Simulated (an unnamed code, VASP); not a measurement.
One calculation of ZnPt3, two programs

```xyz
4
Lattice="3.9093 0.0000 0.0000 0.0000 3.9093 0.0000 0.0000 0.0000 3.8061" Properties=species:S:1:pos:R:3 pbc="T T T"
Zn    0.0000    0.0000    0.0000
Pt    0.0000    1.9547    1.9031
Pt    1.9547    0.0000    1.9031
Pt    1.9547    1.9547    0.0000
```

Alike in both runs: task single point; functional PBEsol; k mesh 12 × 12 × 12; occupations gaussian, width 0.15 eV; no spin polarisation.

|  | VASP | unnamed code |
| --- | --- | --- |
| version | VASP 6.6.1 | unnamed code |
| potentials or method | VASP PAW PBE potentials, release 64 (Zn, Pt), cutoff 520 eV | scalar-relativistic, plane waves, PAW |
| valence electrons in the cell | 42 | 66 |

The unnamed code gave:

| Item | Value |
| --- | --- |
| gap on the k mesh at the Fermi level (eV) | none |
| pressure (GPa) | 0.1 |
| traceless stress, the component that is largest in VASP (GPa) | 1.70 |

Question: Which values does VASP return?

Answer: gap on the k mesh at the Fermi level (eV): none; pressure (GPa): 0.2; traceless stress, the component that is largest in VASP (GPa): 1.69.

VASP's potentials were made for PBE, not for PBEsol. A gap of «none» marks a metal or a gap that the smearing closes. VASP's potentials hold 42 valence electrons a cell and the unnamed code's 66, so a difference there can come from the potentials and not from the codes.

Spin-orbit coupling is off throughout.

Time and hardware:

|  | VASP | unnamed code |
| --- | --- | --- |
| wall time | not given | 12 s |
| run on | 1 core | 2 threads |
| processor | virtual AMD Turin | Arm Neoverse V2 |
| launch command | `mpirun -np 1 vasp_std > vasp.out` | `dft run input.yaml --threads 2 --pin off --max-ram 4096MiB --backend cpu --events-out ev --progress --plain --runs-dir out` |

Each time is that of a single run on a shared host, so it is rough. A time includes anything else that the run computed. The unnamed code was a development build. These times show the scale of the cost.
